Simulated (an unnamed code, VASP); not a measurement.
**AgBr (Bromargyrite): VASP beside the unnamed code**

Wanted: the spread between two codes on one cell, functional and k mesh. The cell comes out of the VASP series on this material, whose earlier steps may have relaxed, scaled or displaced it; both programs get it as it stands.

Method: plane waves, with VASP 6.6.1 beside it; relaxation of cell and atoms at LDA, in the unnamed code.

### 1. Set-up

Symmetry: Fm-3m, No. 225, cubic system. Conventional cell: a = 5.588 Å, b = 5.588 Å, c = 5.588 Å, α = 90.00°, β = 90.00°, γ = 90.00°. Nearest to Ag lie 6 Br at 2.79 Å. Nearest to Br lie 6 Ag at 2.79 Å. Farther neighbours and most contacts between anions are not listed.

### 2. The unnamed code: relaxation of cell and atoms, LDA

The unnamed code runs on its default PAW (the set named soft_2) files.

The relaxed volume is the usual yardstick between codes: its relative difference is about their pressure difference at one cell divided by the bulk modulus.

The input, input.yaml:

```yaml
crystal:
  lattice:
    - [0.0, 2.794013483, 2.794013483]
    - [2.794013483, 0.0, 2.794013483]
    - [2.794013483, 2.794013483, 0.0]
  atoms:
    - { symbol: Ag, position: [0.0, 0.0, 0.0] }
    - { symbol: Br, position: [0.5, 0.5, 0.5] }
hamiltonian:
  xc: lda
  pseudopotentials: { kind: paw }
kpoints:
  mp_grid: { grid: [6, 6, 6] }
scf:
  occupations: { method: gaussian, width: 0.03 }
relax:
  f_tol: 0.01
  max_steps: 60
  cell: { stress_tol: 0.05 }
output:
  forces: true
  stress: true
  write_density: true
  write_potential: true
  elf: true
  volumetric_format: npy
```

The run is started by

```sh
$ dft run input.yaml --threads 4 --pin off --max-ram 9216MiB --backend cpu --events-out ev --progress --plain --runs-dir out
```

Numbers of over 12 decimals in the logs are rounded to 6 here.

Output:

```text
Engine: dft, aarch64-unknown-linux-gnu
Pseudopotentials: kind: paw
Pseudopotential: Ag, paw, valence charge 19, recommended cutoff 420 eV (normal), Ag.paw
Pseudopotential: Br, paw, valence charge 7, recommended cutoff 420 eV (normal), Br.paw
Functional definition: SPW92
  exchange = slater_x
  correlation = pw_c
Crystal: 2 atoms, lattice volume = 43.623 Å³
Basis set: ecut = 420 eV, 869 PW (Γ)
Bands: 17, of which v1, the nominal top of the filled ones, is band 13 counted from 1 (12 counted from 0)
Symmetry: 48 space group operations
Space group: Fm-3m (ITA 225), of the structure as read, at distance tolerance 3.5e-5 Å
k-points: 16 of 216
Non-local potential: Ag, projectors of the file, l = 0: 3, l = 1: 2, l = 2: 2, l = 3: 1
Non-local potential: Br, projectors of the file, l = 0: 2, l = 1: 2, l = 2: 2
PAW form: soft (Blöchl's): semilocal exchange-correlation on the pseudo side does not see the compensation charge
PAW frozen core: Ag, regenerated for the run's functional, and the local potential with it (the file was generated under x = pbe(κ = 0.804, μ = 0.219515), c = pbe(β = 0.066725))
PAW frozen core: Br, regenerated for the run's functional, and the local potential with it (the file was generated under x = pbe(κ = 0.804, μ = 0.219515), c = pbe(β = 0.066725))
PAW one-centre angular grid: Ag, 590 points (default); XC on 64 Gauss nodes
PAW one-centre angular grid: Br, 110 points (default); XC on 64 Gauss nodes
Initial density: superposition of atomic densities (neutral atoms: chi_scale 0, normalization atom), corrected by the library's trained network
Initial wavefunctions: pseudopotential atomic-orbital guess
Functional: x = slater, c = lda
SCF iter   1: F=—  HF=-10152.477308 eV  |F-HF|=—  |Δ(HF+E_count)|=         —  Δρ=9.70e-3  dr2=3.29e-2  ethr=1.77e-3  ⟨swp⟩=5.2  Hψ=1328  notcnv=0
preconditioner: auto → none  [insulator: Δε(μ)=0.281 eV  Ē_g=10.788 eV  σ=0.030 eV  W_gap=1.00  n_scr=14 (ndim 8)  ℏωp=23.9 eV  f_vac=0.014  D(μ)=0.00/eV (n_scr^D=0)  ε∞_Penn≈5.9]
SCF iter   2: F=—  HF=-10152.471150 eV  |F-HF|=—  |Δ(HF+E_count)|=   6.16e-3  Δρ=4.73e-3  dr2=6.73e-3  ethr=1.27e-4  ⟨swp⟩=2.8  Hψ=643  notcnv=0
SCF iter   3: F=—  HF=-10152.469224 eV  |F-HF|=—  |Δ(HF+E_count)|=   1.93e-3  Δρ=1.91e-3  dr2=6.81e-4  ethr=2.59e-5  ⟨swp⟩=2.4  Hψ=498  notcnv=0
SCF iter   4: F=—  HF=-10152.469070 eV  |F-HF|=—  |Δ(HF+E_count)|=   1.54e-4  Δρ=4.81e-4  dr2=5.03e-5  ethr=2.62e-6  ⟨swp⟩=2.2  Hψ=407  notcnv=0
SCF iter   5: F=—  HF=-10152.469027 eV  |F-HF|=—  |Δ(HF+E_count)|=   4.25e-5  Δρ=3.67e-5  dr2=2.27e-7  ethr=1.93e-7  ⟨swp⟩=1.2  Hψ=283  notcnv=0
SCF iter   6: F=-10152.469027 eV  HF=-10152.469027 eV  |F-HF|=3.86e-9  |Δ(HF+E_count)|=   2.98e-8  Δρ=4.83e-6  dr2=6.16e-9  ethr=3.85e-10  ⟨swp⟩=9.8  Hψ=1852  notcnv=0
SCF 1 converged in 6 iterations: F = -10152.469027 eV  dr2 = 6.16e-9
  greatest PAW one-centre occupation: 1.002 electrons in one spin orbital (limit 2), on the Ag atom at site 0 (counted from 0), in its partial waves of l = 0
relax step   1: F+E_penalty+E_count = -10152.46902727 eV  Δ(F+E_penalty+E_count) = +0.000e0 eV  max|allowed force component| = 9.992e-30 eV/Å  Δτ_max = 0.0000 Å  P = -0.104 GPa  Ω = 43.623 Å³  (6 SCF iters, dr2 threshold 1.00e-7 eV, accepted)
[...]
relax step   2: F+E_penalty+E_count = -10152.46906470 eV  Δ(F+E_penalty+E_count) = -3.743e-5 eV  max|allowed force component| = 4.766e-31 eV/Å  Δτ_max = 0.0000 Å  P = +0.059 GPa  Ω = 43.510 Å³  energy of the carried Pulay correction = +2.156e-5 eV  (4 SCF iters, dr2 threshold 2.70e-8 eV, accepted)
[...]
relax step   3: F+E_penalty+E_count = -10152.46906438 eV  Δ(F+E_penalty+E_count) = +3.139e-7 eV  max|allowed force component| = 1.348e-30 eV/Å  Δτ_max = 0.0000 Å  P = -0.000 GPa  Ω = 43.551 Å³  energy of the carried Pulay correction = +1.374e-5 eV  (3 SCF iters, dr2 threshold 8.78e-9 eV, accepted)
[...]
relax step   4: F+E_penalty+E_count = -10152.46906177 eV  Δ(F+E_penalty+E_count) = +2.616e-6 eV  max|allowed force component| = 4.470e-30 eV/Å  Δτ_max = 0.0000 Å  P = -0.000 GPa  Ω = 43.551 Å³  stress off target by 3.44e-4 GPa  SCF on the basis re-selected at this cell (its energy is not comparable with the rows above)  (3 SCF iters)
basis re-selected at this cell: Δ(F+E_penalty+E_count) = +2.616e-6 eV, ΔP = -0.000 GPa vs the last step (what re-selecting the basis moved, of the pressure what is left beyond the Pulay correction that the steps carried, after the strain that the cell walked since its last selection, with what the two solves' SCF thresholds leave and, on support functions, any second-order correction that the steps lacked; it is no m [...]
SCF converged after 3 iterations
Free energy (F): -10152.469062 eV
Harris-Foulkes:  -10152.469062 eV  (|F-HF|=7.28e-12)
Internal energy: -10152.469062 eV  (E = F + TS)
E sigma→0 (E₀):  -10152.469062 eV
Fermi energy:    9.528126 eV
--- Per-component energies (eV) ---
  E_band       = -342.101254
  E_kinetic    = 663.128063
  E_local      = -3207.716578  (includes V_loc(G=0)·N_el)
  E_nonlocal   = 161.722014
  E_hartree    = 1404.415044
  E_xc         = -443.720592
  E_vxc        = -337.987141  (∫ρ·V_xc dr)
  E_paw        = -5934.218437  (= ΣΔE_a)
  E_vpaw       = -430.077946  (= ΣTr[D̂ρ^β])
  E_aug_tail   = 0.000265  (compensation charges beyond the density's cutoff)
  E_ewald      = -2797.010159
  E_core_change = 0.931319  (= ΣΔE_core)
  E_smearing   = -0.000000  (= −TS)
  E_closure    = -0.000000  (closes the sum)
  Σ components = -10152.469062   (vs F -10152.469062, Δ=0.00e0)
--- Forces (eV/Å), atoms counted from 1 ---
  atom   1  Ag     0.00000000    -0.00000000     0.00000000
  atom   2  Br    -0.00000000    -0.00000000     0.00000000
  max |Σ_I F_I| component: 8.68e-30 eV/Å
--- Stress (GPa, compression-positive) ---
       -0.000344      -0.000000      -0.000000
        0.000000      -0.000344       0.000000
       -0.000000       0.000000      -0.000344
  P = ⅓ Tr σ = -0.0003 GPa (-0.003 kbar)
--- Band table (eV; the first three rows and the last of 16) ---
  k-point 0: bands = [... 9 lower, 6.0906, 7.0952, 7.0952, 7.0952, 9.7162, 19.1735, 19.1735, 19.1735]
  k-point 1: bands = [... 9 lower, 6.1805, 6.6358, 7.8939, 7.8939, 11.1692, 17.1522, 18.3589, 18.3589]
  k-point 2: bands = [... 9 lower, 6.3738, 6.7445, 8.8914, 8.8914, 12.5840, 15.9897, 16.5317, 16.5317]
  k-point 15: bands = [... 9 lower, 6.6056, 6.6376, 6.6895, 7.3753, 12.1367, 16.3778, 17.4883, 17.5627]
--- Relaxed structure (3 steps of the walk, 3 accepted, 1 SCFs on fresh bases) ---
  F+E_penalty+E_count = -10152.46906177 eV   max|allowed force component| = 4.470e-30 eV/Å   (the final SCF, on the basis selected at the relaxed cell)
  cell:  # Å, volume = 43.5512 Å³
    - [0, 2.792479, 2.792479]
    - [2.792479, 0, 2.792479]
    - [2.792479, 2.792479, 0]
  atoms:
    - { symbol: Ag, position: [0, 0, 0] }
    - { symbol: Br, position: [0.5, 0.5, 0.5] }
```

It took 1.2 s on 4 threads of Arm Neoverse V1, shared host; peak memory 0.31 GiB.

### 3. VASP: relaxation of cell and atoms, LDA

The same cell, functional (in two slightly different forms), mesh and smearing now go to VASP, with its own data sets and cutoff.

Lines of VASP's logs that name or quote its potential files are left out.

The input, INCAR:

```
SYSTEM = AgBr
PREC = Accurate
ENCUT = 450
EDIFF = 1E-06
NELM = 100
ISMEAR = 0
SIGMA = 0.03
LREAL = .FALSE.
ALGO = Normal
GGA = CA
NBANDS = 15
LASPH = .TRUE.
LORBIT = 11
LWAVE = .FALSE.
LCHARG = .FALSE.
KPAR = 4
IBRION = 2
NSW = 50
ISIF = 3
EDIFFG = -0.006
```

The input, POSCAR:

```
AgBr
1.0
    0.0000000000      2.7940134830      2.7940134830
    2.7940134830      0.0000000000      2.7940134830
    2.7940134830      2.7940134830      0.0000000000
Ag Br
1 1
Direct
    0.0000000000      0.0000000000      0.0000000000
    0.5000000000      0.5000000000      0.5000000000
```

The input, KPOINTS:

```
Automatic mesh
0
Gamma
6 6 6
0 0 0
```

Potentials, in the order of the species: Ag and Br (LDA family, release 64).

The run is started by

```sh
$ mpirun -np 4 vasp_std
```

Output:

```text
[banner, memory and clock lines left out]
running    4 mpi-ranks, on    1 nodes
 distrk:  each k-point on    1 cores,    4 groups
 distr:  one band on    1 cores,    1 groups

 POSCAR found type information on POSCAR AgBr
 POSCAR found :  2 types and       2 ions
 LDA part: xc-table for (Slater(with rela. corr.)+CA(PZ))
 , standard interpolation
 POSCAR, INCAR and KPOINTS ok, starting setup
 FFT: planning ... GRIDC
 FFT: planning ... GRID_SOFT
 FFT: planning ... GRID
 WAVECAR not read
 entering main loop
       N       E                     dE             d eps       ncg     rms          rms(c)
DAV:   1     0.859646929292E+02    0.85965E+02   -0.77619E+03   512   0.947E+02
DAV:   2    -0.345925456276E+01   -0.89424E+02   -0.82486E+02   599   0.211E+02
DAV:   3    -0.650717570887E+01   -0.30479E+01   -0.30412E+01   564   0.403E+01
DAV:   4    -0.652410469304E+01   -0.16929E-01   -0.16928E-01   585   0.324E+00
DAV:   5    -0.652426231886E+01   -0.15763E-03   -0.15762E-03   627   0.307E-01    0.771E+00
DAV:   6    -0.641731532077E+01    0.10695E+00   -0.22276E-01   550   0.688E+00    0.509E+00
DAV:   7    -0.641118312867E+01    0.61322E-02   -0.41673E-02   536   0.146E+00    0.177E+00
DAV:   8    -0.640992878790E+01    0.12543E-02   -0.24096E-03   592   0.515E-01    0.236E-01
DAV:   9    -0.640982478006E+01    0.10401E-03   -0.35382E-04   564   0.198E-01    0.430E-02
DAV:  10    -0.640982506623E+01   -0.28617E-06   -0.90093E-06   585   0.435E-02
   1 F= -.64098251E+01 E0= -.64098251E+01  d E =-.640983E+01
 curvature:   0.00 expect dE= 0.000E+00 dE for cont linesearch  0.000E+00
 trial: gam= 0.00000 g(F)=  0.279E-60 g(S)=  0.233E-05 ort = 0.000E+00 (trialstep = 0.100E+01)
 search vector abs. value=  0.233E-05
 reached required accuracy - stopping structural energy minimisation
```

Parts of OUTCAR (step 3):

```text
ion  position               nearest neighbor table
   1  0.000  0.000  0.000-   2 2.79   2 2.79   2 2.79   2 2.79   2 2.79   2 2.79
   2  0.500  0.500  0.500-   1 2.79   1 2.79   1 2.79   1 2.79   1 2.79   1 2.79

  LATTYP: Found a face centered cubic cell.
 ALAT       =     5.5880269660

 Subroutine GETGRP returns: Found 48 space group operations
 (whereof 48 operations were pure point group operations)

The static configuration has the point symmetry O_h .

 Found     16 irreducible k-points:

   k-points           NKPTS =     16   k-points in BZ     NKDIM =     16   number of bands    NBANDS=     15

   dimension x,y,z NGX =    28 NGY =   28 NGZ =   28
   dimension x,y,z NGXF=    56 NGYF=   56 NGZF=   56

   ENCUT  =  450.0 eV  33.07 Ry    5.75 a.u.   6.83  6.83  6.83*2*pi/ulx,y,z

   NELECT =      18.0000    total number of electrons

 k-points in reciprocal lattice and weights: Automatic mesh
   0.00000000  0.00000000  0.00000000       0.005
   0.16666667  0.00000000  0.00000000       0.037
   0.33333333  0.00000000  0.00000000       0.037
   0.50000000  0.00000000  0.00000000       0.019
   0.16666667  0.16666667  0.00000000       0.028
   0.33333333  0.16666667  0.00000000       0.111
   0.50000000  0.16666667  0.00000000       0.111
  -0.33333333  0.16666667  0.00000000       0.111
  -0.16666667  0.16666667  0.00000000       0.056
[...]
-0.33333333  0.33333333  0.16666667       0.111
  -0.33333333  0.50000000  0.16666667       0.056

 average (electrostatic) potential at core
       1 -73.3391       2 -67.2586

 E-fermi :   4.7144

 k-point     1 :       0.0000    0.0000    0.0000
  band No.  band energies     occupation
    ...
      5       1.3065      2.00000
      6       1.3065      2.00000
      7       2.3230      2.00000
      8       2.3230      2.00000
      9       2.3230      2.00000
     10       4.9693      0.00000
     11      14.3703      0.00000
     12      14.3703      0.00000
     13      14.3703      0.00000
     14      15.2451      0.00000
    ...

 k-point     2 :       0.1667    0.0000    0.0000
  band No.  band energies     occupation
    ...
      5       1.3959      2.00000
      6       1.3959      2.00000
      7       1.8586      2.00000
      8       3.1164      2.00000
      9       3.1164      2.00000
     10       6.4133      0.00000
     11      12.3637      0.00000
     12      13.5615      0.00000
     13      13.5615      0.00000
     14      15.4935      0.00000
    ...

 k-point     3 :       0.3333    0.0000    0.0000
  band No.  band energies     occupation
    ...
      5       1.5885      2.00000
      6       1.5885      2.00000
      7       1.9627      2.00000
      8       4.1112      2.00000
      9       4.1112      2.00000
     10       7.8157      0.00000
     11      11.2203      0.00000
     12      11.7393      0.00000
     13      11.7393      0.00000
     14      15.8147      0.00000
    ...

  Total       -0.0056725     -0.0056725     -0.0056725     -0.0000000      0.0000000     -0.0000000
  in kB       -0.2083381     -0.2083381     -0.2083381     -0.0000000      0.0000000     -0.0000000
  external PRESSURE =      -0.2083381 kB  Pullay stress =       0.0000000 kB

  energy-cutoff  :      450.00
  volume of cell :       43.62
      direct lattice vectors                 reciprocal lattice vectors
     0.000000000  2.794013483  2.794013483    -0.178954040  0.178954040  0.178954040
     2.794013483  0.000000000  2.794013483     0.178954040 -0.178954040  0.178954040
     2.794013483  2.794013483  0.000000000     0.178954040  0.178954040 -0.178954040

 POSITION                                       TOTAL-FORCE (eV/Angst)
 -----------------------------------------------------------------------------------
      0.00000      0.00000      0.00000         0.000000     -0.000000      0.000000
      2.79401      2.79401      2.79401        -0.000000      0.000000     -0.000000
 -----------------------------------------------------------------------------------
    total drift:                                0.000000      0.000000      0.000000

  FREE ENERGIE OF THE ION-ELECTRON SYSTEM (eV)
  ---------------------------------------------------
  free  energy   TOTEN  =        -6.4098250662 eV

  energy  without entropy=       -6.4098250662  energy(sigma->0) =       -6.40982507

 reached required accuracy - stopping structural energy minimisation

 total charge
# of ion       s       p       d       tot
------------------------------------------
    1        0.263   0.192   9.332   9.786
    2        1.619   3.184   0.037   4.840
--------------------------------------------------
tot          1.882   3.376   9.369  14.627

[... 3 further parts left out ...]
```

CONTCAR:

```
AgBr
   1.00000000000000
     0.0000000000000000    2.7940134830000001    2.7940134830000001
     2.7940134830000001    0.0000000000000000    2.7940134830000001
     2.7940134830000001    2.7940134830000001    0.0000000000000000
  Ag              Br
     1     1
Direct
     0.0000000000000000    0.0000000000000000    0.0000000000000000
     0.5000000000000000    0.5000000000000000    0.5000000000000000
```

### 4. Differences

Known differences besides the PAW data sets themselves: the two LDA forms differ slightly; both relaxations stop at a tolerance, which leaves soft axes loose, and VASP keeps its plane-wave basis; the data sets hold 26 valence electrons in the unnamed code (default PAW (the set named soft_2) files) and 18 in VASP; the cutoff is 420 eV in the unnamed code and 450 eV in VASP; the unnamed code makes its cores anew for this functional, VASP keeps those of its LDA data sets; the unnamed code adds a Pulay correction to the stress that steers its cell, VASP none. Total energies have different zeros and are not compared.

Both answers:

```tsv
quantity	unnamed code	VASP	difference
volume (Å³)	43.55	43.62	-0.16 %
edge a after relaxation, in the typed setting (Å)	3.949	3.951	-0.05 %
```

The walks stopped with 0.00 GPa left in the unnamed code and -0.02 GPa in VASP; each walk ends within a tolerance, so the volume difference is uncertain by about these residues over the bulk modulus, most in soft cells.

### 5. Outcome

- difference in volume (relaxation of cell and atoms, LDA): -0.16 %

In words: The difference in volume is -0.16 % (relaxation of cell and atoms, LDA), within the 1.2 % picked in this series as the mark of a large difference, as far as the stopping tolerances let one tell. Differences of this kind measure data sets and numerical settings, not the functional's error against experiment.

[Lines on the potential files, build, host, timing and source positions are cut from VASP's logs without a mark.]

[Logs are printed without paths, hosts, clocks, repeated set-up lines and the standing remarks that a program may print on its own settings, such as how far it seeks lower states.]

[Hosts, paths, dates, database ids (printed as entryN), source tags and the programs' standing remarks are cut or masked in the printed files.]
